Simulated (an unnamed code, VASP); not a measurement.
# Rb2PtF6 (Rb2PtF6 (P-3m1)) in two plane-wave programs

One calculation is typed for both programs; each brings its own data sets and cutoff. How far apart do they land? The cell is taken from a series of runs on this material, whose earlier steps may have relaxed, scaled, displaced or heated it; both programs get it as it stands.

Program: the unnamed code. Level of theory: plane waves, with VASP 6.6.1 beside it; single point at PBEsol. Results are calculated unless marked as measured.

**1. The structure**

The cell holds 54 atoms: 12 Rb, 6 Pt and 36 F. Cell: a = 10.339 Å, b = 10.339 Å, c = 9.595 Å, α = 90.0°, β = 90.0°, γ = 120.0°. It derives from Rb2PtF6 (Rb2PtF6 (P-3m1)).

**2. The unnamed code: single point, PBEsol**

The unnamed code runs on its default PAW (the set named soft_2) files.

With cell and atoms fixed, the geometry can't cause a difference; cores, projectors, grids and the points listed under the comparison can.

The input, input.yaml:

```yaml
crystal:
  lattice:
    - [8.9535488491, 5.1693337242, 0.0]
    - [-8.9535487475, 5.169333723, 0.0]
    - [0.0, 0.0, 9.5947507322]
  atoms:
    - { symbol: Rb, position: [0.3333333333, 0.3333333367, 0.3559839202] }
    - { symbol: Rb, position: [0.3333333333, 0.3333333367, 0.8559839202] }
    - { symbol: Rb, position: [0.6666666667, 3.3e-09, 0.3559839202] }
    - { symbol: Rb, position: [0.6666666667, 3.3e-09, 0.8559839202] }
    - { symbol: Rb, position: [0.0, 0.66666667, 0.3559839202] }
    - { symbol: Rb, position: [0.0, 0.66666667, 0.8559839202] }
    - { symbol: Rb, position: [0.3333333333, 0.9999999967, 0.1440160798] }
    - { symbol: Rb, position: [0.3333333333, 0.9999999967, 0.6440160798] }
    - { symbol: Rb, position: [0.6666666667, 0.6666666633, 0.1440160798] }
    - { symbol: Rb, position: [0.6666666667, 0.6666666633, 0.6440160798] }
    - { symbol: Rb, position: [0.0, 0.33333333, 0.1440160798] }
    - { symbol: Rb, position: [0.0, 0.33333333, 0.6440160798] }
    - { symbol: Pt, position: [0.0, 0.0, 0.0] }
    - { symbol: Pt, position: [0.0, 0.0, 0.5] }
    - { symbol: Pt, position: [0.3333333333, 0.6666666667, 0.0] }
    - { symbol: Pt, position: [0.3333333333, 0.6666666667, 0.5] }
    - { symbol: Pt, position: [0.6666666667, 0.3333333333, 0.0] }
    - { symbol: Pt, position: [0.6666666667, 0.3333333333, 0.5] }
    - { symbol: F, position: [0.3333333333, 0.8255743003, 0.3898301554] }
    - { symbol: F, position: [0.3333333333, 0.8255743003, 0.8898301554] }
    - { symbol: F, position: [0.6666666667, 0.4922409669, 0.3898301554] }
    - { symbol: F, position: [0.6666666667, 0.4922409669, 0.8898301554] }
    - { symbol: F, position: [0.0, 0.1589076336, 0.3898301554] }
    - { symbol: F, position: [0.0, 0.1589076336, 0.8898301554] }
    - { symbol: F, position: [0.5077590331, 0.1744256997, 0.3898301554] }
    - { symbol: F, position: [0.5077590331, 0.1744256997, 0.8898301554] }
    - { symbol: F, position: [0.8410923664, 0.8410923664, 0.3898301554] }
    - { symbol: F, position: [0.8410923664, 0.8410923664, 0.8898301554] }
    - { symbol: F, position: [0.1744256997, 0.5077590331, 0.3898301554] }
    - { symbol: F, position: [0.1744256997, 0.5077590331, 0.8898301554] }
    - { symbol: F, position: [0.1589076336, 0.0, 0.3898301554] }
    - { symbol: F, position: [0.1589076336, 0.0, 0.8898301554] }
    - { symbol: F, position: [0.4922409669, 0.6666666667, 0.3898301554] }
    - { symbol: F, position: [0.4922409669, 0.6666666667, 0.8898301554] }
    - { symbol: F, position: [0.8255743003, 0.3333333333, 0.3898301554] }
    - { symbol: F, position: [0.8255743003, 0.3333333333, 0.8898301554] }
    - { symbol: F, position: [0.3333333333, 0.5077590331, 0.1101698447] }
    - { symbol: F, position: [0.3333333333, 0.5077590331, 0.6101698446] }
    - { symbol: F, position: [0.6666666667, 0.1744256997, 0.1101698447] }
    - { symbol: F, position: [0.6666666667, 0.1744256997, 0.6101698446] }
    - { symbol: F, position: [0.0, 0.8410923664, 0.1101698447] }
    - { symbol: F, position: [0.0, 0.8410923664, 0.6101698446] }
    - { symbol: F, position: [0.1589076336, 0.1589076336, 0.1101698447] }
    - { symbol: F, position: [0.1589076336, 0.1589076336, 0.6101698446] }
    - { symbol: F, position: [0.4922409669, 0.8255743003, 0.1101698447] }
    - { symbol: F, position: [0.4922409669, 0.8255743003, 0.6101698446] }
    - { symbol: F, position: [0.8255743003, 0.4922409669, 0.1101698447] }
    - { symbol: F, position: [0.8255743003, 0.4922409669, 0.6101698446] }
    - { symbol: F, position: [0.5077590331, 0.3333333333, 0.1101698447] }
    - { symbol: F, position: [0.5077590331, 0.3333333333, 0.6101698446] }
    - { symbol: F, position: [0.8410923664, 0.0, 0.1101698447] }
    - { symbol: F, position: [0.8410923664, 0.0, 0.6101698446] }
    - { symbol: F, position: [0.1744256997, 0.6666666667, 0.1101698447] }
    - { symbol: F, position: [0.1744256997, 0.6666666667, 0.6101698446] }
hamiltonian:
  xc: pbesol
  pseudopotentials: { kind: paw }
kpoints:
  mp_grid: { grid: [2, 2, 1] }
scf:
  occupations: { method: gaussian, width: 0.05 }
  n_extra_bands: 17
output:
  forces: true
  stress: true
  eigenvalues: true
  write_density: true
  write_potential: true
  elf: true
  volumetric_format: npy
```

Launch:

```
$ dft run input.yaml --threads 4 --pin off --max-ram 18432MiB --backend cpu --events-out ev --progress --plain --runs-dir out
```

Numbers of over 12 decimals in the logs are rounded to 6 here.

The program printed:

```text
scf.n_extra_bands = 17 over 234 filled bands (N_el = 468.0): the run solves 251 bands
Engine: dft, aarch64-unknown-linux-gnu
Pseudopotentials: kind: paw
Pseudopotential: Rb, paw, valence charge 9, recommended cutoff 420 eV (normal), Rb.paw
Pseudopotential: Pt, paw, valence charge 18, recommended cutoff 420 eV (normal), Pt.paw
Pseudopotential: F, paw, valence charge 7, recommended cutoff 420 eV (normal), F.paw
Functional definition: PBEsol
  exchange = pbesol_x
  correlation = pbesol_c
Crystal: 54 atoms, lattice volume = 888.165 Å³
Basis set: ecut = 420 eV, 17337 PW (Γ), exchange–correlation on 144×144×144 points (8 copies of the dense FFT grid, shifted against one another)
Bands: 251, of which v1, the nominal top of the filled ones, is band 234 counted from 1 (233 counted from 0)
Symmetry: 72 space group operations
Space group: P-3m1 (ITA 164), of the structure as read, at distance tolerance 9.6e-5 Å
k-points: 2 of 4
Non-local potential: Rb, projectors of the file, l = 0: 3, l = 1: 2, l = 2: 2
Non-local potential: Pt, projectors of the file, l = 0: 3, l = 1: 2, l = 2: 2, l = 3: 1
Non-local potential: F, projectors of the file, l = 0: 2, l = 1: 2, l = 2: 1
PAW form: soft (Blöchl's): semilocal exchange-correlation on the pseudo side does not see the compensation charge
PAW frozen core: Rb, regenerated for the run's functional, and the local potential with it (the file was generated under x = pbe(κ = 0.804, μ = 0.219515), c = pbe(β = 0.066725))
PAW frozen core: Pt, regenerated for the run's functional, and the local potential with it (the file was generated under x = pbe(κ = 0.804, μ = 0.219515), c = pbe(β = 0.066725))
PAW frozen core: F, regenerated for the run's functional, and the local potential with it (the file was generated under x = pbe(κ = 0.804, μ = 0.219515), c = pbe(β = 0.066725))
PAW one-centre angular grid: Rb, 110 points (default); XC on 64 Gauss nodes
PAW one-centre angular grid: Pt, 590 points (default); XC on 64 Gauss nodes
PAW one-centre angular grid: F, 110 points (default); XC on 64 Gauss nodes
Initial density: superposition of atomic densities (neutral atoms: chi_scale 0, normalization atom), corrected by the library's trained network
Initial wavefunctions: pseudopotential atomic-orbital guess
Functional: x = pbesol(κ = 0.804, μ = 0.123457), c = pbesol(β = 0.046)
SCF iter   1: F=—  HF=-141739.348310 eV  |F-HF|=—  |Δ(HF+E_count)|=         —  Δρ=1.29e-2  dr2=9.61e-1  ethr=1.77e-3  ⟨swp⟩=6.0  Hψ=2012  notcnv=0
preconditioner: auto → Resta (q_TF=auto, 2.452 Å⁻¹)  ε∞=5.3  [insulator: Δε(μ)=2.612 eV  Ē_g=12.339 eV  σ=0.050 eV  W_gap=1.00  n_scr=216 (ndim 8)  ℏωp=25.5 eV  f_vac=0.098  D(μ)=0.00/eV (n_scr^D=0)  ε∞_Penn≈5.3]
SCF iter   2: F=—  HF=-141739.122291 eV  |F-HF|=—  |Δ(HF+E_count)|=   2.26e-1  Δρ=3.22e-3  dr2=6.94e-2  ethr=2.05e-4  ⟨swp⟩=3.0  Hψ=1008  notcnv=0  defer=10
SCF iter   3: F=—  HF=-141739.110742 eV  |F-HF|=—  |Δ(HF+E_count)|=   1.15e-2  Δρ=1.03e-3  dr2=6.49e-3  ethr=1.48e-5  ⟨swp⟩=2.0  Hψ=764  notcnv=0  defer=10
SCF iter   4: F=—  HF=-141739.111598 eV  |F-HF|=—  |Δ(HF+E_count)|=   8.56e-4  Δρ=3.06e-4  dr2=6.16e-4  ethr=1.39e-6  ⟨swp⟩=2.0  Hψ=708  notcnv=0  defer=10
SCF iter   5: F=—  HF=-141739.111993 eV  |F-HF|=—  |Δ(HF+E_count)|=   3.95e-4  Δρ=4.83e-5  dr2=2.44e-5  ethr=1.32e-7  ⟨swp⟩=2.5  Hψ=888  notcnv=0  defer=10
SCF iter   6: F=—  HF=-141739.111462 eV  |F-HF|=—  |Δ(HF+E_count)|=   5.32e-4  Δρ=1.21e-5  dr2=1.99e-6  ethr=5.21e-9  ⟨swp⟩=2.0  Hψ=912  notcnv=0  defer=10
SCF iter   7: F=—  HF=-141739.111463 eV  |F-HF|=—  |Δ(HF+E_count)|=   1.29e-6  Δρ=3.37e-6  dr2=1.71e-7  ethr=4.26e-10  ⟨swp⟩=2.0  Hψ=812  notcnv=0  defer=10
SCF iter   8: F=-141739.111463 eV  HF=-141739.111463 eV  |F-HF|=8.88e-9  |Δ(HF+E_count)|=   8.53e-8  Δρ=8.71e-7  dr2=7.98e-9  ethr=2.14e-11  ⟨swp⟩=13.0  Hψ=3963  notcnv=0
SCF 1 converged in 8 iterations: F = -141739.111463 eV  dr2 = 7.98e-9
  greatest PAW one-centre occupation: 1.000 electrons in one spin orbital (limit 2), on the Pt atom at site 17 (counted from 0), in its partial waves of l = 0
SCF converged after 8 iterations
Free energy (F): -141739.111463 eV
Harris-Foulkes:  -141739.111463 eV  (|F-HF|=8.88e-9)
Internal energy: -141739.111463 eV  (E = F + TS)
E sigma→0 (E₀):  -141739.111463 eV
Fermi energy:    5.490996 eV
--- Per-component energies (eV) ---
  E_band       = -4671.037988
  E_kinetic    = 13505.221842
  E_local      = -49420.914980  (includes V_loc(G=0)·N_el)
  E_nonlocal   = 5968.420473
  E_hartree    = 18448.162798
  E_xc         = -5925.723947
  E_vxc        = -7075.819404  (∫ρ·V_xc dr)
  E_paw        = -93681.856534  (= ΣΔE_a)
  E_vpaw       = -4544.339553  (= ΣTr[D̂ρ^β])
  E_aug_tail   = 0.073011  (compensation charges beyond the density's cutoff)
  E_ewald      = -30637.227997
  E_core_change = 4.733871  (= ΣΔE_core)
  E_smearing   = -0.000000  (= −TS)
  E_closure    = -0.000000  (closes the sum)
  Σ components = -141739.111463   (vs F -141739.111463, Δ=0.00e0)
--- Forces (eV/Å), atoms counted from 1 ---
  atom   1  Rb     0.00000000     0.00000000     0.02698973
  atom   2  Rb     0.00000000     0.00000000     0.02698973
  atom   3  Rb     0.00000000     0.00000000     0.02698973
  atom   4  Rb     0.00000000     0.00000000     0.02698973
  atom   5  Rb     0.00000000     0.00000000     0.02698973
  atom   6  Rb     0.00000000     0.00000000     0.02698973
  atom   7  Rb    -0.00000000    -0.00000000    -0.02698973
  atom   8  Rb    -0.00000000    -0.00000000    -0.02698973
  atom   9  Rb    -0.00000000    -0.00000000    -0.02698973
  atom  10  Rb     0.00000000    -0.00000000    -0.02698973
  atom  11  Rb    -0.00000000    -0.00000000    -0.02698973
  atom  12  Rb    -0.00000000    -0.00000000    -0.02698973
  atom  13  Pt    -0.00000000    -0.00000000     0.00000000
  atom  14  Pt    -0.00000000     0.00000000     0.00000000
  atom  15  Pt    -0.00000000     0.00000000     0.00000000
  atom  16  Pt    -0.00000000     0.00000000     0.00000000
  atom  17  Pt    -0.00000000    -0.00000000     0.00000000
  atom  18  Pt     0.00000000     0.00000000     0.00000000
  atom  19  F      0.09329930    -0.05386638     0.07962514
  atom  20  F      0.09329930    -0.05386638     0.07962514
  atom  21  F      0.09329930    -0.05386638     0.07962514
  atom  22  F      0.09329930    -0.05386638     0.07962514
  atom  23  F      0.09329930    -0.05386638     0.07962514
  atom  24  F      0.09329930    -0.05386638     0.07962514
[...]
atom  47  F     -0.00000000    -0.10773275    -0.07962514
  atom  48  F     -0.00000000    -0.10773275    -0.07962514
  atom  49  F      0.09329930     0.05386638    -0.07962514
  atom  50  F      0.09329930     0.05386638    -0.07962514
  atom  51  F      0.09329930     0.05386638    -0.07962514
  atom  52  F      0.09329930     0.05386638    -0.07962514
  atom  53  F      0.09329930     0.05386638    -0.07962514
  atom  54  F      0.09329930     0.05386638    -0.07962514
  max |Σ_I F_I| component: 7.91e-16 eV/Å
--- Stress (GPa, compression-positive) ---
       -0.753217       0.000000      -0.000000
        0.000000      -0.753217      -0.000000
       -0.000000      -0.000000      -0.478989
  P = ⅓ Tr σ = -0.6618 GPa (-6.618 kbar)
--- Band table (eV) ---
  k-point 0: bands = [... 230 lower, 4.0985, 4.0985, 4.1760, 4.1760, 6.9307, 6.9307, 6.9307, 6.9307, ... 13 higher]
  k-point 1: bands = [... 230 lower, 4.1254, 4.1254, 4.1663, 4.1760, 6.8055, 6.8213, 6.9213, 6.9213, ... 13 higher]
```

Elapsed: 11 s, on 4 threads of Arm Neoverse V2, shared host; peak memory 2.3 GiB.

The run ends at a pressure of -0.66 GPa, with forces up to 0.13 eV/Å.

(Part 1 of 2 ends here.)

[Lines on the potential files, build, host, timing and source positions are cut from VASP's logs without a mark.]

[Logs are printed without paths, hosts, clocks, repeated set-up lines and the standing remarks that a program may print on its own settings, such as how far it seeks lower states.]

[Hosts, paths, dates, database ids (printed as entryN), source tags and the programs' standing remarks are cut or masked in the printed files.]
